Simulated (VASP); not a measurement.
# MoRh (P-6m2) in VASP: notebook

Runs on MoRh. Level: r2SCAN. Tasks: single point.

Program: VASP 6.6.1. These are calculated values, not measurements. Logs are shortened: lines on timing, memory, paths and dates and some standing lists are left out, and cuts for length are marked.

## (1) The cell of the first run

Symmetry: P-6m2, No. 187, hexagonal system. Conventional cell: a = 2.777 Å, b = 2.777 Å, c = 4.408 Å, α = 90.00°, β = 90.00°, γ = 120.00°. Mo (site symmetry -6m2) has 6 Rh at 2.73 Å and 6 Mo at 2.78 Å within 3.6 Å. Within 3.6 Å of Rh (site symmetry -6m2) lie 6 Mo at 2.73 Å and 6 Rh at 2.78 Å.

## (2) Single point, r2SCAN

POSCAR

```
MoRh
1.0
    2.7766711394      0.0000000000      0.0000000000
   -1.3883350731      2.4046677520      0.0000000000
    0.0000000000      0.0000000000      4.4075851161
Mo Rh
1 1
Direct
    0.0000000000      0.0000000000      0.5000000000
    0.3333333333      0.6666666667      0.0000000000
```

INCAR.step1

```
PREC     = Accurate       # precision mode
ENCUT    = 520            # plane-wave cutoff, eV
ISMEAR   = 1              # smearing method
SIGMA    = 0.05           # smearing width, eV
LREAL    = False          # projectors in reciprocal space
LASPH    = True           # aspherical terms in the spheres
NELM     = 80             # most SCF steps
NBANDS   = 22             # bands
GGA      = PE             # functional
ALGO     = Normal         # electronic algorithm
EDIFF    = 1E-4           # SCF threshold, eV
LWAVE    = True           # write WAVECAR
LCHARG   = False          # write CHGCAR
```

INCAR.step2

```
PREC     = Accurate       # precision mode
ENCUT    = 520            # plane-wave cutoff, eV
EDIFF    = 1E-6           # SCF threshold, eV
ISMEAR   = 1              # smearing method
SIGMA    = 0.05           # smearing width, eV
LREAL    = False          # projectors in reciprocal space
LASPH    = True           # aspherical terms in the spheres
NELM     = 80             # most SCF steps
ALGO     = Normal         # electronic algorithm
ISIF     = 2              # what is computed and relaxed
LWAVE    = False          # write WAVECAR
LCHARG   = False          # write CHGCAR
METAGGA  = R2SCAN         # meta-GGA
LMIXTAU  = True         
NBANDS   = 22             # bands
ISTART   = 1
```

KPOINTS

```
Automatic mesh
0
Gamma
  12 12 7
```

Potentials or basis: VASP PAW PBE potentials, release 64 (Mo_sv, Rh_pv).

Run with:

```bash
> cat potpaw_PBE.64/Mo_sv/POTCAR potpaw_PBE.64/Rh_pv/POTCAR > POTCAR
> cp INCAR.step1 INCAR
> mpirun -np 1 vasp_std > vasp.out
> cp INCAR.step2 INCAR
> mpirun -np 1 vasp_std > vasp.out
```

OUTCAR:

```text
PREC = Accurate
   ENCUT = 520
   EDIFF = 1E-6
   ISMEAR = 1
   LREAL = False
   LASPH = True
   NELM = 80
   ISIF = 2
   METAGGA = R2SCAN
   ISTART = 1

 ion  position               nearest neighbor table
   1  0.000  0.000  0.500-   2 2.73   2 2.73   2 2.73   2 2.73   2 2.73   2 2.73
   2  0.333  0.667  0.000-   1 2.73   1 2.73   1 2.73   1 2.73   1 2.73   1 2.73

  LATTYP: Found a hexagonal cell.
 ALAT       =     2.7766711394
 C/A-ratio  =     1.5873630311

  Lattice vectors:

 A1 = (   2.7766711394,   0.0000000000,   0.0000000000)
 A2 = (  -1.3883350731,   2.4046677520,   0.0000000000)
 A3 = (   0.0000000000,   0.0000000000,   4.4075851161)

Analysis of symmetry for initial positions (statically):
=====================================================================
 Subroutine PRICEL returns:
 Original cell was already a primitive cell.

 Routine SETGRP: Setting up the symmetry group for a
 hexagonal supercell.

 Subroutine GETGRP returns: Found 12 space group operations
 (whereof 12 operations were pure point group operations)
 out of a pool of 24 trial point group operations.

The static configuration has the point symmetry D_3h.

Analysis of symmetry for dynamics (positions and initial velocities):
=====================================================================
 Subroutine PRICEL returns:
 Original cell was already a primitive cell.

 Routine SETGRP: Setting up the symmetry group for a
 hexagonal supercell.

 Subroutine GETGRP returns: Found 12 space group operations
 (whereof 12 operations were pure point group operations)
 out of a pool of 24 trial point group operations.

The dynamic configuration has the point symmetry D_3h.

 Subroutine INISYM returns: Found 12 space group operations
 (whereof 12 operations are pure point group operations),
 and found     1 'primitive' translations

----------------------------------------------------------------------------------------

                                     Primitive cell

  volume of cell :      29.4293

  direct lattice vectors                    reciprocal lattice vectors
     2.776671139  0.000000000  0.000000000     0.360143477  0.207928859  0.000000000
    -1.388335073  2.404667752  0.000000000     0.000000000  0.415857866  0.000000000
     0.000000000  0.000000000  4.407585116     0.000000000  0.000000000  0.226881608

  length of vectors
     2.776671139  2.776670897  4.407585116     0.415857830  0.415857866  0.226881608

  position of ions in fractional coordinates (direct lattice)
     0.000000000  0.000000000  0.500000000
     0.333333333  0.666666667  0.000000000

  ion indices of the primitive-cell ions
   primitive index   ion index
                 1           1
                 2           2

----------------------------------------------------------------------------------------

 KPOINTS: Automatic mesh

Automatic generation of k-mesh.
 Grid dimensions read from file:
 generate k-points for:   12   12    7

 Generating k-lattice:

  Cartesian coordinates                     Fractional coordinates (reciprocal lattice)
     0.030011956  0.017327405  0.000000000     0.083333333  0.000000000  0.000000000
     0.000000000  0.034654822  0.000000000     0.000000000  0.083333333  0.000000000
     0.000000000  0.000000000  0.032411658     0.000000000  0.000000000  0.142857143

  Length of vectors
     0.034654819  0.034654822  0.032411658

  Shift w.r.t. Gamma in fractional coordinates (k-lattice)
     0.000000000  0.000000000  0.000000000

 Subroutine IBZKPT returns following result:
 ===========================================

 Found     76 irreducible k-points:

 Following reciprocal coordinates:
            Coordinates               Weight
  0.000000  0.000000  0.000000      1.000000
  0.083333  0.000000  0.000000      6.000000
  0.166667  0.000000  0.000000      6.000000
  0.250000  0.000000  0.000000      6.000000
  0.333333  0.000000  0.000000      6.000000
  0.416667 -0.000000  0.000000      6.000000
[... 16 lines left out ...]
  0.250000  0.000000  0.142857     12.000000
  0.333333  0.000000  0.142857     12.000000
 [... further k-points ...]
   k-points           NKPTS =     76   k-points in BZ     NKDIM =     76   number of bands    NBANDS=     22
   number of dos      NEDOS =    301   number of ions     NIONS =      2
   total plane-waves  NPLWV =  20736
   dimension x,y,z NGX =    24 NGY =   24 NGZ =   36
   dimension x,y,z NGXF=    48 NGYF=   48 NGZF=   72
   ions per type =               1   1
   NGX,Y,Z   is equivalent  to a cutoff of  14.37, 14.37, 13.58 a.u.
   NGXF,Y,Z  is equivalent  to a cutoff of  28.74, 28.74, 27.16 a.u.
 SYSTEM =  unknown system
   PREC   = accura    normal or accurate (medium, high low for compatibility)
   ISTART =      1    job   : 0-new  1-cont  2-samecut
   ICHARG =      0    charge: 1-file 2-atom 10-const
   ISPIN  =      1    spin polarized calculation?
   LNONCOLLINEAR =      F non collinear calculations
   LSORBIT =      F    spin-orbit coupling
   LASPH  =      T    aspherical Exc in radial PAW
   ENCUT  =  520.0 eV  38.22 Ry    6.18 a.u.   5.16  5.16  8.20*2*pi/ulx,y,z
   NELM   =     80;   NELMIN=  2; NELMDL=  0     # of ELM steps
   EDIFF  = 0.1E-05   stopping-criterion for ELM
   LREAL  =      F    real-space projection
   EDIFFG = 0.1E-04   stopping-criterion for IOM
   NSW    =      0    number of steps for IOM
   IBRION =     -1    ionic relax: 0-MD 1-quasi-New 2-CG
   NFREE  =      0    steps in history (QN), initial steepest desc. (CG)
   ISIF   =      2    stress and relaxation
   ISYM   =      2    0-nonsym 1-usesym 2-fastsym
   POTIM  = 0.5000    time-step for ionic-motion
   TEBEG  =    0.0;   TEEND  =   0.0 temperature during run
   PSTRESS=    0.0 pullay stress
   NELECT =      29.0000    total number of electrons
   NUPDOWN=      -1.0000    fix difference up-down
   EMIN   =  10.00;   EMAX   =-10.00  energy-range for DOS
   EFERMI =   0.00;   METHOD = LEGACY
   ISMEAR =     1;   SIGMA  =   0.05  broadening in eV -4-tet -1-fermi 0-gaus
   EFERMI_NEDOS =   21; number of points for ismear=-14 and -15
   IALGO  =     38    algorithm
   IMIX   =      4    mixing-type and parameters
     AMIX     =   0.40;   BMIX     =  1.00
     AMIX_MAG =   1.60;   BMIX_MAG =  1.00
  volume/ion in A,a.u.               =      14.71        99.30
  Fermi-wavevector in a.u.,A,eV,Ry     =   1.629099  3.078550 36.109357  2.653963
  Thomas-Fermi vector in A             =   2.721621
   LORBIT       =      0    0 simple, 1 ext, 2 COOP (PROOUT), +10 PAW based schemes
   METAGGA = R2SCAN    functional components
   LHFCALC =     F    Hartree Fock is set to
   AEXX    =    0.0000 exact exchange contribution
   IVDW    =     0    specifies the selected vdW correction
   LEPSILON=     F    determine dielectric tensor
   LRPA    =     F    only Hartree local field effects (RPA)
 non-spin polarized calculation
 Methfessel and Paxton  Order N= 1 SIGMA  =   0.05
  energy-cutoff  :      520.00
  volume of cell :       29.43
 maximum number of plane-waves:       804
 NGX is ok and might be reduce to    24
   NGX = 11   NGY = 11   NGZ = 17

 number of electron      29.0000002 magnetization

 Free energy of the ion-electron system (eV)
  ---------------------------------------------------
  ext. energy  EPLUGINS =         0.00000000
  ---------------------------------------------------
  free energy    TOTEN  =       -50.38563090 eV

  energy without entropy =      -50.38628021  energy(sigma->0) =      -50.38584734

 E-fermi :  12.0301     XC(G=0): -14.8967

 val. band max:       12.0259286159   @ k =   0.5000   0.0000   0.1429
 cond. band min:      12.0597843097   @ k =   0.4167  -0.0000   0.2857
 fundamental gap:      0.0338556938
 Fermi energy:        12.0300688009

 k-point     1 :       0.0000    0.0000    0.0000
  band No.  band energies     occupation
      1     -50.8846      2.00000
      2     -36.1825      2.00000
      3     -35.8308      2.00000
      4     -35.8308      2.00000
      5     -24.2896      2.00000
      6     -23.5120      2.00000
[... 14 lines left out ...]
     21      26.5877      0.00000
     22      29.4482      0.00000

 k-point     2 :       0.0833    0.0000    0.0000
  band No.  band energies     occupation
      1     -50.8712      2.00000
      2     -36.1775      2.00000
      3     -35.8605      2.00000
      4     -35.8380      2.00000
      5     -24.2793      2.00000
      6     -23.6015      2.00000
[... 14 lines left out ...]
     21      27.1176      0.00000
     22      29.4976      0.00000

 k-point     3 :       0.1667    0.0000    0.0000
  band No.  band energies     occupation
      1     -50.8343      2.00000
      2     -36.1637      2.00000
      3     -35.9413      2.00000
      4     -35.8575      2.00000
      5     -24.2509      2.00000
      6     -23.8419      2.00000
[... 14 lines left out ...]
     21      28.0269      0.00000
     22      29.4975      0.00000

 k-point     4 :       0.2500    0.0000    0.0000
  band No.  band energies     occupation
      1     -50.7835      2.00000
      2     -36.1448      2.00000
      3     -36.0505      2.00000
      4     -35.8842      2.00000
      5     -24.2118      2.00000
      6     -24.1613      2.00000
[... 14 lines left out ...]
     21      26.3172      0.00000
     22      28.7508      0.00000

 k-point     5 :       0.3333    0.0000    0.0000
  band No.  band energies     occupation
      1     -50.7321      2.00000
      2     -36.1585      2.00000
      3     -36.1259      2.00000
      4     -35.9108      2.00000
      5     -24.4712      2.00000
      6     -24.1723      2.00000
[... 14 lines left out ...]
     21      23.7435      0.00000
     22      27.3571      0.00000

 k-point     6 :       0.4167   -0.0000    0.0000
  band No.  band energies     occupation
      1     -50.6942      2.00000
      2     -36.2368      2.00000
      3     -36.1121      2.00000
      4     -35.9301      2.00000
      5     -24.6926      2.00000
      6     -24.1431      2.00000
[... 14 lines left out ...]
     21      23.2095      0.00000
     22      25.8054      0.00000

 k-point     7 :       0.5000    0.0000    0.0000
  band No.  band energies     occupation
      1     -50.6803      2.00000
      2     -36.2653      2.00000
      3     -36.1070      2.00000
      4     -35.9372      2.00000
      5     -24.7726      2.00000
      6     -24.1323      2.00000
[... 324 lines left out ...]
      6     -23.5122      2.00000
[... 14 lines left out ...]
     21      26.2991      0.00000
     22      29.3393      0.00000

 k-point    21 :       0.0833    0.0000    0.1429
  band No.  band energies     occupation
      1     -50.8716      2.00000
      2     -36.1737      2.00000
      3     -35.8605      2.00000
      4     -35.8379      2.00000
      5     -24.2890      2.00000
      6     -23.6014      2.00000
[... 14 lines left out ...]
     21      26.8121      0.00000
     22      29.4969      0.00000

 k-point    22 :       0.1667    0.0000    0.1429
  band No.  band energies     occupation
      1     -50.8346      2.00000
      2     -36.1608      2.00000
      3     -35.9415      2.00000
      4     -35.8575      2.00000
      5     -24.2584      2.00000
      6     -23.8411      2.00000
[... 14 lines left out ...]
     21      27.8403      0.00000
     22      29.5018      0.00000

 k-point    23 :       0.2500    0.0000    0.1429
  band No.  band energies     occupation
      1     -50.7837      2.00000
      2     -36.1431      2.00000
      3     -36.0510      2.00000
      4     -35.8841      2.00000
      5     -24.2171      2.00000
      6     -24.1587      2.00000
[... 14 lines left out ...]
     21      26.5271      0.00000
     22      28.8168      0.00000

 k-point    24 :       0.3333    0.0000    0.1429
  band No.  band energies     occupation
      1     -50.7322      2.00000
      2     -36.1595      2.00000
      3     -36.1251      2.00000
      4     -35.9106      2.00000
      5     -24.4691      2.00000
      6     -24.1733      2.00000
[... 14 lines left out ...]
     21      24.6547      0.00000
     22      27.7539      0.00000

 [... further k-points ...]

------------------------ aborting loop because EDIFF is reached ----------------------------------------

  FORCE on cell =-STRESS in cart. coord.  units (eV):
  Direction    XX          YY          ZZ          XY          YZ          ZX
  --------------------------------------------------------------------------------------
  -------------------------------------------------------------------------------------
  Total       -0.7268395     -0.7268395      0.0923615     -0.0000002      0.0000000      0.0000000
  in kB      -39.5702544    -39.5702546      5.0283005     -0.0000082      0.0000000      0.0000000
  external PRESSURE =     -24.7040695 kB  Pullay stress =       0.0000000 kB

 VOLUME and BASIS-vectors are now :
 -----------------------------------------------------------------------------
  energy-cutoff  :      520.00
  volume of cell :       29.43
      direct lattice vectors                 reciprocal lattice vectors
     2.776671139  0.000000000  0.000000000     0.360143477  0.207928859  0.000000000
    -1.388335073  2.404667752  0.000000000     0.000000000  0.415857866  0.000000000
     0.000000000  0.000000000  4.407585116     0.000000000  0.000000000  0.226881608

 POSITION                                       TOTAL-FORCE (eV/Angst)
 -----------------------------------------------------------------------------------
      0.00000      0.00000      2.20379         0.000000      0.000000      0.000000
      0.00000      1.60311      0.00000        -0.000000     -0.000000      0.000000
 -----------------------------------------------------------------------------------
    total drift:                                0.000002     -0.000000     -0.000000

  FREE ENERGIE OF THE ION-ELECTRON SYSTEM (eV)
  ---------------------------------------------------
  free  energy   TOTEN  =       -50.3856309039 eV

  energy  without entropy=      -50.3862802134  energy(sigma->0) =      -50.38584734
```

Wall time 70 s (1 thread of Intel Xeon 6975P-C (Granite Rapids), shared host); peak memory 0.19 GiB.

Results:

```
Free energy            : -50.3856 eV
Pressure               : -2.5 GPa
Band gap on the k mesh : zero (an odd number of electrons rules out a gap without spin polarisation)
```

Stress tensor (GPa, compression positive):
```
-3.96  0.00  0.00
 0.00 -3.96  0.00
 0.00  0.00  0.50
```

Caveat: the PAW data sets were made with another functional, which shifts forces and pressure a little.

## (3) Single point, r2SCAN

This run uses another cell than the first one, of 15.92 Å³/atom.

POSCAR

```
MoRh
1.0
    2.8502593310      0.0000000000      0.0000000000
   -1.4251291557      2.4683969956      0.0000000000
    0.0000000000      0.0000000000      4.5243962910
Mo Rh
1 1
Direct
    0.0000000000      0.0000000000      0.5000000000
    0.3333333333      0.6666666667      0.0000000000
```

INCAR.step1

```
PREC = Accurate
ENCUT = 520
ISMEAR = 1
SIGMA = 0.05
LREAL = F
LASPH = T
NELM = 60
NBANDS = 22
GGA = PE
ALGO = Normal
EDIFF = 1E-4
LWAVE = T
LCHARG = F
```

INCAR.step2

```
PREC = Accurate
ENCUT = 520
EDIFF = 1E-6
ISMEAR = 1
SIGMA = 0.05
LREAL = F
LASPH = T
NELM = 60
ALGO = Normal
ISIF = 2
LWAVE = F
LCHARG = F
METAGGA = R2SCAN
LMIXTAU = T
NBANDS = 22
ISTART = 1
```

KPOINTS

```
regular mesh
0
Gamma
  12 12 7
```

Potentials or basis: VASP PAW PBE potentials, release 64 (Mo_sv, Rh_pv).

Run with:

```bash
> cat potpaw_PBE.64/Mo_sv/POTCAR potpaw_PBE.64/Rh_pv/POTCAR > POTCAR
> cp INCAR.step1 INCAR
> mpirun -np 1 vasp_std > vasp.out
> cp INCAR.step2 INCAR
> mpirun -np 1 vasp_std > vasp.out
```

Wall time 2.2 min (1 thread of Intel Xeon 8481C, shared host); peak memory 0.2 GiB.

It converged, with:

| Property | Result |
| --- | --- |
| Free energy | -50.2067 eV |
| Pressure | -20.1 GPa |
| Band gap on the k mesh | zero (an odd number of electrons rules out a gap without spin polarisation) |

Stress tensor (GPa, compression positive):
```
-20.90   0.00   0.00
  0.00 -20.90   0.00
  0.00   0.00 -18.44
```

Levels at points of the mesh, in eV from the Fermi level:
```tsv
k point	band 13	band 14	band 15	band 16	band 17	band 18
(0.00, 0.00, 0.00)	-1.38	-1.38	-0.44	-0.44	1.30	2.45
(0.50, 0.00, 0.00)	-1.41	-0.69	0.31	2.66	3.67	4.00
```

Caveat: the cell stands under tension; the PAW data sets were made with another functional, which shifts forces and pressure a little.

The gap in the log of VASP goes by the Fermi energy; the results here count the filled bands.